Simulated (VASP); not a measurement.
# In2Ni3S2 (R-3m) in VASP: single point with PBEsol

Aim: the single point of In2Ni3S2 with PBEsol.

All numbers are computed with VASP 6.6.1; they aren't measurements. Logs are shortened: lines on timing, memory, paths and dates and some standing lists are left out, and cuts for length are marked.

**1. The cell of the first run**

Symmetry: R-3m, No. 166, trigonal system. Conventional cell: a = 5.320 Å, b = 5.320 Å, c = 13.394 Å, α = 90.00°, β = 90.00°, γ = 120.00°. Within 3.5 Å of In (site symmetry -3m) lie 6 Ni at 2.66 Å and 8 S at 2.97 to 3.42 Å. In (site symmetry -3m) has 6 Ni at 2.71 Å and 8 S at 3.16 to 3.73 Å and 6 In at 3.80 Å within 3.8 Å. Within 2.8 Å of Ni (site symmetry 2/m) lie 2 S at 2.15 Å and 4 Ni at 2.66 Å and 4 In at 2.66 to 2.71 Å. S (site symmetry 3m) has 3 Ni at 2.15 Å within 2.8 Å.

**2. Single point, PBEsol**

The input, INCAR:

```
SYSTEM = In2Ni3S2
PREC     = Accurate       ! precision mode
ENCUT    = 520            ! plane-wave cutoff, eV
EDIFF    = 1E-6           ! SCF threshold, eV
ISMEAR   = 0              ! smearing method
SIGMA    = 0.1            ! smearing width, eV
LREAL    = .FALSE.        ! projectors in reciprocal space
LASPH    = .TRUE.         ! aspherical terms in the spheres
NELM     = 60             ! most SCF steps
ALGO     = Normal         ! electronic algorithm
ISIF     = 2              ! what is computed and relaxed
LWAVE    = .FALSE.        ! write WAVECAR
LCHARG   = .FALSE.        ! write CHGCAR
GGA      = PS             ! functional
NBANDS   = 43             ! bands
```

The input, KPOINTS:

```
Automatic mesh
0
G
  9 9 9
  0 0 0
```

The input, POSCAR:

```
In2Ni3S2
1.0
    2.6599586863      1.5357278636      4.4646429447
   -2.6599586863      1.5357278636      4.4646429447
    0.0000000000     -3.0714557272      4.4646429447
In Ni S
2 3 2
Direct
    0.5000000000      0.5000000000      0.5000000000
    0.0000000000      0.0000000000      0.0000000000
    0.5000000000      0.0000000000      0.0000000000
    0.0000000000      0.5000000000      0.0000000000
    0.0000000000      0.0000000000      0.5000000000
    0.7214886877      0.7214886877      0.7214886877
    0.2785113123      0.2785113123      0.2785113123
```

Potentials or basis: VASP PAW PBE potentials, release 64 (In_d, Ni, S).

Launch:

```bash
cat potpaw_PBE.64/In_d/POTCAR potpaw_PBE.64/Ni/POTCAR potpaw_PBE.64/S/POTCAR > POTCAR
mpirun -np 1 vasp_std > vasp.out
```

OUTCAR:

```text
SYSTEM = In2Ni3S2
   PREC = Accurate
   ENCUT = 520
   EDIFF = 1E-6
   ISMEAR = 0
   LREAL = .FALSE.
   LASPH = .TRUE.
   NELM = 60
   ISIF = 2
   GGA = PS

 ion  position               nearest neighbor table
   1  0.500  0.500  0.500-   5 2.66   5 2.66   3 2.66   3 2.66   4 2.66   4 2.66   6 2.97   7 2.97
                             2 3.80   2 3.80   2 3.80   2 3.80   2 3.80   2 3.80
   2  0.000  0.000  0.000-   3 2.71   4 2.71   4 2.71   3 2.71   5 2.71   5 2.71   6 3.16   7 3.16
                             6 3.16   7 3.16   6 3.16   7 3.16   1 3.80   1 3.80   1 3.80   1 3.80
   3  0.500  0.000  0.000-   6 2.15   7 2.15   4 2.66   4 2.66   1 2.66   1 2.66   5 2.66   5 2.66
                             2 2.71   2 2.71
   4  0.000  0.500  0.000-   6 2.15   7 2.15   3 2.66   3 2.66   1 2.66   5 2.66   1 2.66   5 2.66
                             2 2.71   2 2.71
   5  0.000  0.000  0.500-   6 2.15   7 2.15   1 2.66   1 2.66   3 2.66   4 2.66   4 2.66   3 2.66
                             2 2.71   2 2.71
   6  0.721  0.721  0.721-   3 2.15   4 2.15   5 2.15   1 2.97   2 3.16   2 3.16   2 3.16
   7  0.279  0.279  0.279-   3 2.15   4 2.15   5 2.15   1 2.97   2 3.16   2 3.16   2 3.16

  LATTYP: Found a trigonal (rhomboedric) cell.
 ALAT       =     5.4191214147
 COS(alpha) =     0.5181387360

  Lattice vectors:

 A1 = (   2.6599586863,   1.5357278636,   4.4646429447)
 A2 = (  -2.6599586863,   1.5357278636,   4.4646429447)
 A3 = (   0.0000000000,  -3.0714557272,   4.4646429447)

Analysis of symmetry for initial positions (statically):
=====================================================================
 Subroutine PRICEL returns:
 Original cell was already a primitive cell.

 Routine SETGRP: Setting up the symmetry group for a
 trigonal (rhombohedral) supercell.

 Subroutine GETGRP returns: Found 12 space group operations
 (whereof 12 operations were pure point group operations)
 out of a pool of 12 trial point group operations.

The static configuration has the point symmetry D_3d.

Analysis of symmetry for dynamics (positions and initial velocities):
=====================================================================
 Subroutine PRICEL returns:
 Original cell was already a primitive cell.

 Routine SETGRP: Setting up the symmetry group for a
 trigonal (rhombohedral) supercell.

 Subroutine GETGRP returns: Found 12 space group operations
 (whereof 12 operations were pure point group operations)
 out of a pool of 12 trial point group operations.

The dynamic configuration has the point symmetry D_3d.

 Subroutine INISYM returns: Found 12 space group operations
 (whereof 12 operations are pure point group operations),
 and found     1 'primitive' translations

----------------------------------------------------------------------------------------

                                     Primitive cell

  volume of cell :     109.4277

  direct lattice vectors                    reciprocal lattice vectors
     2.659958686  1.535727864  4.464642945     0.187972844  0.108526172  0.074660692
    -2.659958686  1.535727864  4.464642945    -0.187972844  0.108526172  0.074660692
     0.000000000 -3.071455727  4.464642945     0.000000000 -0.217052345  0.074660692

  length of vectors
     5.419121415  5.419121415  5.419121415     0.229534179  0.229534179  0.229534179

  position of ions in fractional coordinates (direct lattice)
     0.500000000  0.500000000  0.500000000
     0.000000000  0.000000000  0.000000000
     0.500000000  0.000000000  1.000000000
     0.000000000  0.500000000  1.000000000
     1.000000000  1.000000000  0.500000000
     0.721488688  0.721488688  0.721488688
     0.278511312  0.278511312  0.278511312

  ion indices of the primitive-cell ions
   primitive index   ion index
                 1           1
                 2           2
                 3           3
                 4           4
                 5           5
                 6           6
                 7           7

----------------------------------------------------------------------------------------

 KPOINTS: Automatic mesh

Automatic generation of k-mesh.
 Grid dimensions read from file:
 generate k-points for:    9    9    9

 Generating k-lattice:

  Cartesian coordinates                     Fractional coordinates (reciprocal lattice)
     0.020885872  0.012058464  0.008295632     0.111111111 -0.000000000 -0.000000000
    -0.020885872  0.012058464  0.008295632    -0.000000000  0.111111111 -0.000000000
     0.000000000 -0.024116927  0.008295632    -0.000000000 -0.000000000  0.111111111

  Length of vectors
     0.025503798  0.025503798  0.025503798

  Shift w.r.t. Gamma in fractional coordinates (k-lattice)
     0.000000000  0.000000000  0.000000000

 Subroutine IBZKPT returns following result:
 ===========================================

 Found     85 irreducible k-points:

 Following reciprocal coordinates:
            Coordinates               Weight
  0.000000  0.000000  0.000000      1.000000
  0.111111 -0.000000 -0.000000      6.000000
  0.222222  0.000000  0.000000      6.000000
  0.333333 -0.000000 -0.000000      6.000000
  0.444444  0.000000  0.000000      6.000000
  0.111111  0.111111 -0.000000      6.000000
[... 16 lines left out ...]
 -0.333333  0.333333  0.000000      6.000000
  0.444444  0.444444  0.000000      6.000000
 [... further k-points ...]
   k-points           NKPTS =     85   k-points in BZ     NKDIM =     85   number of bands    NBANDS=     43
   number of dos      NEDOS =    301   number of ions     NIONS =      7
   total plane-waves  NPLWV =  64000
   dimension x,y,z NGX =    40 NGY =   40 NGZ =   40
   dimension x,y,z NGXF=    80 NGYF=   80 NGZF=   80
   ions per type =               2   3   2
   NGX,Y,Z   is equivalent  to a cutoff of  12.27, 12.27, 12.27 a.u.
   NGXF,Y,Z  is equivalent  to a cutoff of  24.54, 24.54, 24.54 a.u.
 SYSTEM =  In2Ni3S2
   PREC   = accura    normal or accurate (medium, high low for compatibility)
   ISTART =      0    job   : 0-new  1-cont  2-samecut
   ICHARG =      2    charge: 1-file 2-atom 10-const
   ISPIN  =      1    spin polarized calculation?
   LNONCOLLINEAR =      F non collinear calculations
   LSORBIT =      F    spin-orbit coupling
   LASPH  =      T    aspherical Exc in radial PAW
   ENCUT  =  520.0 eV  38.22 Ry    6.18 a.u.  10.08 10.08 10.08*2*pi/ulx,y,z
   NELM   =     60;   NELMIN=  2; NELMDL= -5     # of ELM steps
   EDIFF  = 0.1E-05   stopping-criterion for ELM
   LREAL  =      F    real-space projection
   EDIFFG = 0.1E-04   stopping-criterion for IOM
   NSW    =      0    number of steps for IOM
   IBRION =     -1    ionic relax: 0-MD 1-quasi-New 2-CG
   NFREE  =      0    steps in history (QN), initial steepest desc. (CG)
   ISIF   =      2    stress and relaxation
   ISYM   =      2    0-nonsym 1-usesym 2-fastsym
   POTIM  = 0.5000    time-step for ionic-motion
   TEBEG  =    0.0;   TEEND  =   0.0 temperature during run
   PSTRESS=    0.0 pullay stress
   NELECT =      68.0000    total number of electrons
   NUPDOWN=      -1.0000    fix difference up-down
   EMIN   =  10.00;   EMAX   =-10.00  energy-range for DOS
   EFERMI =   0.00;   METHOD = LEGACY
   ISMEAR =     0;   SIGMA  =   0.10  broadening in eV -4-tet -1-fermi 0-gaus
   EFERMI_NEDOS =   21; number of points for ismear=-14 and -15
   IALGO  =     38    algorithm
   IMIX   =      4    mixing-type and parameters
     AMIX     =   0.40;   BMIX     =  1.00
     AMIX_MAG =   1.60;   BMIX_MAG =  1.00
  volume/ion in A,a.u.               =      15.63       105.49
  Fermi-wavevector in a.u.,A,eV,Ry     =   1.397018  2.639982 26.553947  1.951660
  Thomas-Fermi vector in A             =   2.520316
   LORBIT       =      0    0 simple, 1 ext, 2 COOP (PROOUT), +10 PAW based schemes
   GGA     = PS    functional components
   LHFCALC =     F    Hartree Fock is set to
   AEXX    =    0.0000 exact exchange contribution
   IVDW    =     0    specifies the selected vdW correction
   LEPSILON=     F    determine dielectric tensor
   LRPA    =     F    only Hartree local field effects (RPA)
 non-spin polarized calculation
 Gauss-broadening in eV      SIGMA  =   0.10
  energy-cutoff  :      520.00
  volume of cell :      109.43
 maximum number of plane-waves:      2965
   NGX = 21   NGY = 21   NGZ = 21

 number of electron      67.9999974 magnetization

 Free energy of the ion-electron system (eV)
  ---------------------------------------------------
  ext. energy  EPLUGINS =         0.00000000
  ---------------------------------------------------
  free energy    TOTEN  =       -36.48546331 eV

  energy without entropy =      -36.46893852  energy(sigma->0) =      -36.47720092

 E-fermi :   8.7567     XC(G=0): -11.7189

 val. band max:        8.7419241808   @ k =   0.3333   0.3333   0.2222
 cond. band min:       8.7663976714   @ k =  -0.4444   0.2222   0.1111
 fundamental gap:      0.0244734907
 Fermi energy:         8.7567362373

 k-point     1 :       0.0000    0.0000    0.0000
  band No.  band energies     occupation
      1      -6.2159      2.00000
      2      -5.8020      2.00000
      3      -5.8020      2.00000
      4      -5.7835      2.00000
      5      -5.7835      2.00000
      6      -5.7636      2.00000
[... 35 lines left out ...]
     42      13.7700      0.00000
     43      14.1626      0.00000

 k-point     2 :       0.1111   -0.0000   -0.0000
  band No.  band energies     occupation
      1      -6.1690      2.00000
      2      -5.8142      2.00000
      3      -5.7980      2.00000
      4      -5.7802      2.00000
      5      -5.7778      2.00000
      6      -5.7556      2.00000
[... 35 lines left out ...]
     42      13.9438      0.00000
     43      14.2333      0.00000

 k-point     3 :       0.2222    0.0000    0.0000
  band No.  band energies     occupation
      1      -6.0532      2.00000
      2      -5.8504      2.00000
      3      -5.7884      2.00000
      4      -5.7643      2.00000
      5      -5.7614      2.00000
      6      -5.7322      2.00000
[... 919 lines left out ...]
      6      -5.7087      2.00000
[... 35 lines left out ...]
     42      14.4024      0.00000
     43      15.0793      0.00000

 k-point    24 :       0.4444    0.4444    0.0000
  band No.  band energies     occupation
      1      -6.0411      2.00000
      2      -5.7669      2.00000
      3      -5.7501      2.00000
      4      -5.7236      2.00000
      5      -5.7180      2.00000
      6      -5.6907      2.00000
[... 35 lines left out ...]
     42      14.3117      0.00000
     43      14.7258      0.00000

 [... further k-points ...]
[... 5 lines left out ...]
  --------------------------------------------------------------------------------------
  -------------------------------------------------------------------------------------
  Total        0.2406760      0.2406760      0.2716474      0.0000000     -0.0000000      0.0000000
  in kB        3.5238408      3.5238408      3.9773056      0.0000000     -0.0000000      0.0000000
  external PRESSURE =       3.6749957 kB  Pullay stress =       0.0000000 kB

 VOLUME and BASIS-vectors are now :
 -----------------------------------------------------------------------------
  energy-cutoff  :      520.00
  volume of cell :      109.43
      direct lattice vectors                 reciprocal lattice vectors
     2.659958686  1.535727864  4.464642945     0.187972844  0.108526172  0.074660692
    -2.659958686  1.535727864  4.464642945    -0.187972844  0.108526172  0.074660692
     0.000000000 -3.071455727  4.464642945     0.000000000 -0.217052345  0.074660692

 POSITION                                       TOTAL-FORCE (eV/Angst)
 -----------------------------------------------------------------------------------
      0.00000      0.00000      6.69696         0.000000      0.000000      0.000000
      0.00000      0.00000      0.00000        -0.000000      0.000000      0.000000
      1.32998      0.76786      2.23232        -0.000000      0.000000      0.000000
     -1.32998      0.76786      2.23232        -0.000000      0.000000      0.000000
      0.00000     -1.53573      2.23232        -0.000000      0.000000      0.000000
      0.00000      0.00000      9.66357        -0.000000      0.000000     -0.008182
      0.00000      0.00000      3.73036        -0.000000     -0.000000      0.008182
 -----------------------------------------------------------------------------------
    total drift:                               -0.000000      0.000000     -0.000000

  FREE ENERGIE OF THE ION-ELECTRON SYSTEM (eV)
  ---------------------------------------------------
  free  energy   TOTEN  =       -36.4854633142 eV

  energy  without entropy=      -36.4689385159  energy(sigma->0) =      -36.47720092
```

Run time: 13 min. Hardware: 1 thread of AMD EPYC 7R43 (Zen 3), shared host; peak memory 0.44 GiB.

What came out:

| Item | Value |
| --- | --- |
| Free energy | -36.4855 eV |
| Pressure | 0.4 GPa |
| Largest force | 0.008 eV/Å |
| Band gap on the k mesh | zero (bands 34 and 35 overlap by 0.39 eV) |

Forces in eV/Å, atoms in the order of the input:
```
In   0.000  0.000  0.000
In   0.000  0.000  0.000
Ni   0.000  0.000  0.000
Ni   0.000  0.000  0.000
Ni   0.000  0.000  0.000
S    0.000  0.000 -0.008
S    0.000  0.000  0.008
```

Levels at points of the mesh, in eV from the Fermi level:
```
           k point  band 30  band 31  band 32  band 33  band 34  band 35  band 36  band 37  band 38  band 39
(0.00, 0.00, 0.00)    -1.67    -1.54    -1.32    -1.32    -0.69    -0.31    -0.31     0.56     0.64     3.91
```

Caveat: the PAW data sets were made with another functional, which shifts forces and pressure a little; spin-orbit coupling is left out, which moves the levels of the heavy elements; the run has no spin polarisation. Spin polarisation is off, so any magnetic state and its effect on volume and gap are missing.

The gap in the log of VASP goes by the Fermi energy; the results here count the filled bands.